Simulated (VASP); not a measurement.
# AgB: a set of VASP runs

Several runs on AgB, each with its own level, job or cell. The steps: relaxation of the start cell, second relaxation, reference run, volume scan with r2SCAN + D4, fit for r2SCAN + D4 and full relaxation (PBE + rVV10 + U + SOC, through ASE). The cell is invented: other elements were put on sites of a known structure type. It may not be a known or stable phase.

Program: VASP 6.6.1. Level of theory: PBE; plane waves and PAW (Ag, B), in the first sound run; inputs show where later runs differ. Results are calculated unless marked as measured.

Most raw output is cut from this account.

The database entry behind the starting cell differs from later determinations by our own check (about 0.35 % long), so it need not match the best structure at ambient conditions.

## 1. Set-up

Before any relaxation, the start is as follows. The structure is cubic, space group Pm-3m (No. 221). The conventional cell has a = 3.006 Å, b = 3.006 Å, c = 3.006 Å, α = 90.00°, β = 90.00°, γ = 90.00°. Nearest to Ag lie 8 B at 2.60 Å. B has 8 Ag at 2.60 Å nearest. Farther neighbours are not listed.

## 2. Relaxation of the start cell

The start need not lie at this functional's minimum. ISIF = 3 frees volume, shape and positions, and EDIFFG sets the threshold on forces and stress at which the search stops. PBE, the usual starting point, adds the gradient of the density.

INCAR reads:

```
SYSTEM = AgB
PREC = Accurate
ENCUT = 420
EDIFF = 1E-06
NELM = 100
ISMEAR = -1
SIGMA = 0.05
LREAL = .FALSE.
ALGO = Normal
GGA = PE
LORBIT = 11
LWAVE = .FALSE.
LCHARG = .FALSE.
IBRION = 2
NSW = 60
ISIF = 3
EDIFFG = -0.01
```

POSCAR reads:

```
AgB
1.0
    3.0059776000      0.0000000000      0.0000000000
    0.0000000000      3.0059776000      0.0000000000
    0.0000000000      0.0000000000      3.0059776000
Ag B
1 1
Direct
    0.0000000000      0.0000000000      0.0000000000
    0.5000000000      0.5000000000      0.5000000000
```

KPOINTS reads:

```
Automatic mesh
0
Gamma
7 7 7
0 0 0
```

The projector-augmented-wave data sets are Ag and B (PBE family, release 64).

On the command line:

```
$ mpirun -np 1 vasp_std
```

The job ended after 21 s (1 MPI rank of AMD EPYC 7R43, shared host; peak memory 0.09 GiB).

The k-mesh is coarse for a metal. After so large a change of volume the plane waves of the start cell no longer fit, so the final stress carries a basis-set error. The run keeps the 48 symmetry operations of its start, so it cannot find a distortion of lower symmetry.

Relaxation path:

```
step  energy less that of the first step (eV)  largest force (eV/Å)  pressure (GPa)  volume (Å³)
   1                                   0.0000                0.0000           -9.98        27.16
   2                                  -0.0815                0.0000            2.85        23.97
   3                                  -0.0863                0.0000           -0.06        24.55
```

```
conventional cell, symmetrised  before  after  change
                         a (Å)   3.006  2.906  -3.3 %
                         b (Å)   3.006  2.906  -3.3 %
                         c (Å)   3.006  2.906  -3.3 %
              volume (Å³/atom)   13.58  12.27  -9.6 %
```

The relaxed structure:

```xyz
2
Lattice="2.9062 0.0000 0.0000 0.0000 2.9062 0.0000 0.0000 0.0000 2.9062" Properties=species:S:1:pos:R:3 pbc="T T T"
Ag    0.0000    0.0000    0.0000
B     1.4531    1.4531    1.4531
```

This step gave:

```yaml
electrons: 14
bands: 11
irreducible_k_points: 20
symmetry_operations: 48
free_energy_toten: -6.679 eV
energy_at_zero_smearing: -6.675 eV
fermi_energy: 8.453 eV
pressure: -0.05812 GPa
metallic: yes
scf_cycles_over_all_ionic_steps: 29
```

It ends with forces that vanish by symmetry and a pressure of -0.06 GPa.

## 3. Second relaxation

A relaxation keeps the plane waves of the cell it began with, so it is repeated from the new cell, on a basis made for it. The mesh changes with the cell too.

INCAR is that of step 2.

POSCAR reads:

```
AgB
1.0
    2.9062457629      0.0000000000      0.0000000000
    0.0000000000      2.9062457629      0.0000000000
    0.0000000000      0.0000000000      2.9062457629
Ag B
1 1
Direct
    0.0000000000      0.0000000000      0.0000000000
    0.5000000000      0.5000000000      0.5000000000
```

KPOINTS reads:

```
Automatic mesh
0
Gamma
8 8 8
0 0 0
```

On the command line:

```
$ mpirun -np 1 vasp_std
```

Run time: 31 s. Hardware: 1 MPI rank; peak memory 0.09 GiB.

The steps of the relaxation:

```
step  energy less that of the first step (eV)  largest force (eV/Å)  pressure (GPa)  volume (Å³)
   1                                   0.0000                0.0000           -1.14        24.55
   2                                  -0.0007                0.0000            0.43        24.24
   3                                  -0.0008                0.0000            0.04        24.32
```

```
conventional cell, symmetrised  before  after  change
                         a (Å)   2.906  2.897  -0.3 %
                         b (Å)   2.906  2.897  -0.3 %
                         c (Å)   2.906  2.897  -0.3 %
              volume (Å³/atom)   12.27  12.16  -0.9 %
```

The relaxed structure:

```cif
data_structure
_symmetry_space_group_name_H-M 'P 1'
_symmetry_Int_Tables_number 1
_cell_length_a 2.8974
_cell_length_b 2.8974
_cell_length_c 2.8974
_cell_angle_alpha 90.000
_cell_angle_beta 90.000
_cell_angle_gamma 90.000
_cell_volume 24.32
loop_
_atom_site_label
_atom_site_type_symbol
_atom_site_fract_x
_atom_site_fract_y
_atom_site_fract_z
_atom_site_occupancy
Ag1 Ag 0.00000 0.00000 0.00000 1
B2 B 0.50000 0.50000 0.50000 1
```

This step gave:

```yaml
irreducible_k_points: 35
free_energy_toten: -6.645 eV
energy_at_zero_smearing: -6.641 eV
fermi_energy: 8.676 eV
pressure: 0.04206 GPa
scf_cycles_over_all_ionic_steps: 28
```

It ends with forces that vanish by symmetry and a pressure of 0.04 GPa.

## 4. Reference run

A single point writes out density, ELF and potential.

Changes to INCAR since step 3:

```diff
@@ -12,6 +12,5 @@
 LWAVE = .FALSE.
-LCHARG = .FALSE.
-IBRION = 2
-NSW = 60
-ISIF = 3
-EDIFFG = -0.01
+LCHARG = .TRUE.
+ISIF = 2
+LELF = .TRUE.
+LVHAR = .TRUE.
```

POSCAR reads:

```
AgB
1.0
    2.8973940404      0.0000000000      0.0000000000
    0.0000000000      2.8973940404      0.0000000000
    0.0000000000      0.0000000000      2.8973940404
Ag B
1 1
Direct
    0.0000000000      0.0000000000      0.0000000000
    0.5000000000      0.5000000000      0.5000000000
```

KPOINTS is that of step 3.

On the command line:

```
$ mpirun -np 1 vasp_std
```

Run time: 19 s. Hardware: 1 MPI rank; peak memory 0.09 GiB.

This step gave:

```
SCF cycles   : 13
Fermi energy : 8.675 eV
pressure     : -0.001591 GPa
```

Electrostatic potential energy in the ac plane at fractional y = 0.000, with atoms of Ag within 0.2 Å of it. With pseudopotentials it is smooth inside the atoms' cores, unlike the true potential.

Ten even steps from '_' (-69 eV) to '@' (2 eV):
```
______::++##@@@@@@@@##++::____
____..--**%%@@@@@@@@%%**--..__
::::--++##@@@@@@@@@@@@##++--::
==++**##@@@@@@@@@@@@@@@@##**++
####%%@@@@@@@@@@@@@@@@@@@@%%##
@@@@@@@@@@@@@@@@@@@@@@@@@@@@@@
@@@@@@@@@@@@@@@@@@@@@@@@@@@@@@
@@@@@@@@@@@@@@@@@@@@@@@@@@@@@@
@@@@@@@@@@@@@@@@@@@@@@@@@@@@@@
####%%@@@@@@@@@@@@@@@@@@@@%%##
==++**##@@@@@@@@@@@@@@@@##**++
::::--++##@@@@@@@@@@@@##++--::
____..--**%%@@@@@@@@%%**--..__
______::++##@@@@@@@@##++::____
______::==##@@@@@@@@##==::____
```
Columns run along a (2.9 Å; values clipped at the 3rd and 97th percentile), rows up along c (2.9 Å). Atoms in or near the plane, at fractional coordinates: Ag at (0.00, 0.00).

Valence density in the ac plane at fractional y = 0.000, with atoms of Ag within 0.2 Å of it. It is the smooth field of the valence electrons, not physical close to the nuclei.

Values in e/Å³, 15 rows by 15 columns:
```
6.8 6.1 4.5 2.8 1.4 0.6 0.3 0.2 0.2 0.3 0.6 1.4 2.8 4.5 6.1
5.0 4.5 3.3 2.0 1.0 0.5 0.3 0.2 0.2 0.3 0.5 1.0 2.0 3.3 4.5
3.1 2.8 2.0 1.2 0.6 0.3 0.2 0.2 0.2 0.2 0.3 0.6 1.2 2.0 2.8
1.5 1.4 1.0 0.6 0.4 0.3 0.2 0.2 0.2 0.2 0.3 0.4 0.6 1.0 1.4
0.6 0.6 0.5 0.3 0.3 0.2 0.2 0.2 0.2 0.2 0.2 0.3 0.3 0.5 0.6
0.3 0.3 0.3 0.2 0.2 0.2 0.2 0.2 0.2 0.2 0.2 0.2 0.2 0.3 0.3
0.2 0.2 0.2 0.2 0.2 0.2 0.2 0.2 0.2 0.2 0.2 0.2 0.2 0.2 0.2
0.2 0.2 0.2 0.2 0.2 0.2 0.2 0.2 0.2 0.2 0.2 0.2 0.2 0.2 0.2
0.3 0.3 0.3 0.2 0.2 0.2 0.2 0.2 0.2 0.2 0.2 0.2 0.2 0.3 0.3
0.6 0.6 0.5 0.3 0.3 0.2 0.2 0.2 0.2 0.2 0.2 0.3 0.3 0.5 0.6
1.5 1.4 1.0 0.6 0.4 0.3 0.2 0.2 0.2 0.2 0.3 0.4 0.6 1.0 1.4
3.1 2.8 2.0 1.2 0.6 0.3 0.2 0.2 0.2 0.2 0.3 0.6 1.2 2.0 2.8
5.0 4.5 3.3 2.0 1.0 0.5 0.3 0.2 0.2 0.3 0.5 1.0 2.0 3.3 4.5
6.8 6.1 4.5 2.8 1.4 0.6 0.3 0.2 0.2 0.3 0.6 1.4 2.8 4.5 6.1
7.7 6.8 5.0 3.1 1.5 0.6 0.3 0.2 0.2 0.3 0.6 1.5 3.1 5.0 6.8
```
Columns run along a (2.9 Å), rows up along c (2.9 Å). Atoms in or near the plane, at fractional coordinates: Ag at (0.00, 0.00).

ELF in the ac plane at fractional y = 0.000, with atoms of Ag within 0.2 Å of it. It is the smooth field of the valence electrons, not physical close to the nuclei.

Ten even steps from '0' (0.00) to '9' (0.28):
```
000399655699300
001598655689510
335897666679853
899976677667999
998766788766789
666667888876666
555678899887655
555678899887655
666667888876666
998766788766789
899976677667999
335897666679853
001598655689510
000399655699300
000389655698300
```
Columns run along a (2.9 Å), rows up along c (2.9 Å). Atoms in or near the plane, at fractional coordinates: Ag at (0.00, 0.00).

In this run the pressure is 0.00 GPa, small enough to go on.

## 5. Volume scan with r2SCAN + D4

This step: r2SCAN with D4, spin-polarised from a ferromagnetic start; plane waves and PAW (Ag, B); invented cell (VASP 6.6.1).

An equation of state needs energies on both sides of the minimum, all on one mesh and cutoff. r2SCAN adds the kinetic-energy density, costs more than a GGA and is run with LASPH. A dispersion term adds the long-range attraction that semilocal functionals lack. D4 lets the coefficients depend on atomic charges too.

INCAR reads:

```
SYSTEM = AgB
PREC = Accurate
ENCUT = 420
EDIFF = 1E-06
NELM = 100
ISMEAR = 0
SIGMA = 0.05
LREAL = .FALSE.
ALGO = Normal
METAGGA = R2SCAN
IVDW = 13
VDW_S6 = 1
VDW_S8 = 0.6018749
VDW_A1 = 0.51559235
VDW_A2 = 5.77342911
LASPH = .TRUE.
ISPIN = 2
MAGMOM = 0.5 0
LMAXMIX = 4
LORBIT = 11
LWAVE = .FALSE.
LCHARG = .FALSE.
ISIF = 2
```

POSCAR reads:

```
AgB
1.0
    2.8382469535      0.0000000000      0.0000000000
    0.0000000000      2.8382469535      0.0000000000
    0.0000000000      0.0000000000      2.8382469535
Ag B
1 1
Direct
    0.0000000000      0.0000000000      0.0000000000
    0.5000000000      0.5000000000      0.5000000000
```

KPOINTS is that of step 4.

On the command line:

```
$ mpirun -np 1 vasp_std
```

Wall time 2.3 min (1 MPI rank); peak memory 0.11 GiB.

The PAW data sets were made with PBE, which is usual practice but a small mismatch for other functionals. The scan keeps the cell's shape and the fractional positions fixed. Dispersion corrections of this kind ignore metallic screening and tend to overbind metals.

This step gave:

```
SCF cycles                                        : 14
free energy (TOTEN)                               : -26.10 eV
energy at zero smearing                           : -26.10 eV
Fermi energy                                      : 9.532 eV
pressure                                          : 6.207 GPa
moment of the cell, from the last line of the log : -0.0211 μB
```

Spin moment in the PAW sphere by atom:

```
atom  spin moment in the PAW sphere (μB)
 Ag1                             -0.0050
  B2                             -0.0090
```

The pressure here is 6.21 GPa.

## 6. Volume scan with r2SCAN + D4 (run 2)

INCAR is that of step 5.

POSCAR reads:

```
AgB
1.0
    2.8582352666      0.0000000000      0.0000000000
    0.0000000000      2.8582352666      0.0000000000
    0.0000000000      0.0000000000      2.8582352666
Ag B
1 1
Direct
    0.0000000000      0.0000000000      0.0000000000
    0.5000000000      0.5000000000      0.5000000000
```

KPOINTS is that of step 5.

On the command line:

```
$ mpirun -np 1 vasp_std
```

The job ended after 2.1 min (1 MPI rank; peak memory 0.1 GiB).

This step gave:

```
free energy (TOTEN)     : -26.11 eV
energy at zero smearing : -26.11 eV
Fermi energy            : 9.227 eV
pressure                : 2.585 GPa
```

The pressure falls from 6.21 to 2.59 GPa.

The run ends at a pressure of 2.59 GPa.

## 7. Volume scan with r2SCAN + D4 (run 3)

INCAR is that of step 6.

POSCAR reads:

```
AgB
1.0
    2.8779478569      0.0000000000      0.0000000000
    0.0000000000      2.8779478569      0.0000000000
    0.0000000000      0.0000000000      2.8779478569
Ag B
1 1
Direct
    0.0000000000      0.0000000000      0.0000000000
    0.5000000000      0.5000000000      0.5000000000
```

KPOINTS is that of step 6.

On the command line:

```
$ mpirun -np 1 vasp_std
```

The job ended after 1.8 min (1 MPI rank; peak memory 0.1 GiB).

The pressure falls from 2.59 to -0.64 GPa, so it vanishes between these two volumes.

## 8. Volume scan with r2SCAN + D4 (run 4)

INCAR is that of step 7.

POSCAR reads:

```
AgB
1.0
    2.8973940404      0.0000000000      0.0000000000
    0.0000000000      2.8973940404      0.0000000000
    0.0000000000      0.0000000000      2.8973940404
Ag B
1 1
Direct
    0.0000000000      0.0000000000      0.0000000000
    0.5000000000      0.5000000000      0.5000000000
```

KPOINTS is that of step 7.

On the command line:

```
$ mpirun -np 1 vasp_std
```

Elapsed: 1.9 min, on 1 MPI rank; peak memory 0.11 GiB.

The pressure falls from -0.64 to -3.53 GPa.

The run ends at a pressure of -3.53 GPa.

## 9. Volume scan with r2SCAN + D4 (run 5)

INCAR is that of step 8.

POSCAR reads:

```
AgB
1.0
    2.9165826396      0.0000000000      0.0000000000
    0.0000000000      2.9165826396      0.0000000000
    0.0000000000      0.0000000000      2.9165826396
Ag B
1 1
Direct
    0.0000000000      0.0000000000      0.0000000000
    0.5000000000      0.5000000000      0.5000000000
```

KPOINTS is that of step 8.

On the command line:

```
$ mpirun -np 1 vasp_std
```

The job ended after 2.2 min (1 MPI rank; peak memory 0.1 GiB).

The pressure falls from -3.53 to -5.71 GPa.

The run ends at a pressure of -5.71 GPa.

## 10. Volume scan with r2SCAN + D4 (run 6)

INCAR is that of step 9.

POSCAR reads:

```
AgB
1.0
    2.9355220186      0.0000000000      0.0000000000
    0.0000000000      2.9355220186      0.0000000000
    0.0000000000      0.0000000000      2.9355220186
Ag B
1 1
Direct
    0.0000000000      0.0000000000      0.0000000000
    0.5000000000      0.5000000000      0.5000000000
```

KPOINTS is that of step 9.

On the command line:

```
$ mpirun -np 1 vasp_std
```

Wall time 2.3 min (1 MPI rank); peak memory 0.09 GiB.

The pressure falls from -5.71 to -6.78 GPa.

The run ends at a pressure of -6.78 GPa.

## 11. Volume scan with r2SCAN + D4 (run 7)

A prediction first. A parabola through the 6 pressures of evenly scaled cells so far, P = -3.42 -116.2 t +670 t² GPa with t = ln(V/V₁) and V₁ the volume at scale 1, gives -7.92 GPa at t = +0.0583.

INCAR is that of step 10.

POSCAR reads:

```
AgB
1.0
    2.9542201152      0.0000000000      0.0000000000
    0.0000000000      2.9542201152      0.0000000000
    0.0000000000      0.0000000000      2.9542201152
Ag B
1 1
Direct
    0.0000000000      0.0000000000      0.0000000000
    0.5000000000      0.5000000000      0.5000000000
```

KPOINTS is that of step 10.

On the command line:

```
$ mpirun -np 1 vasp_std
```

Run time: 1.8 min. Hardware: 1 MPI rank; peak memory 0.1 GiB.

The pressure falls from -6.78 to -8.30 GPa. The parabola predicted -7.92 GPa, +0.38 GPa off.

## 12. Comparing the runs

Times are for 1 MPI rank of AMD EPYC 7R43, shared host. The series side by side:

```
no.  volume scale  energy above the lowest point (meV/atom)  pressure (GPa)     time  memory (GiB)
  1          0.94                                      8.66           6.207  2.3 min          0.11
  2          0.96                                      1.69           2.585  2.1 min           0.1
  3          0.98                                         0         -0.6389  1.8 min           0.1
  4             1                                         3          -3.533  1.9 min          0.11
  5          1.02                                     10.14          -5.709  2.2 min           0.1
  6          1.04                                     19.42          -6.784  2.3 min          0.09
  7          1.06                                     30.78          -8.299  1.8 min           0.1
```

[end of part 1 of 2]

[Lines on the potential files, build, host, timing and source positions are cut from VASP's logs without a mark.]

[Logs are printed without paths, hosts, clocks, repeated set-up lines and the standing remarks that a program may print on its own settings, such as how far it seeks lower states.]

[Hosts, paths, dates, database ids (printed as entryN), source tags and the programs' standing remarks are cut or masked in the printed files.]

[A measured line is paired with the nearest computed mode of its activity, which favours agreement.]

[In band tables of VASP the shares of atoms and orbitals are scaled to a sum of 1 inside the atoms' spheres.]
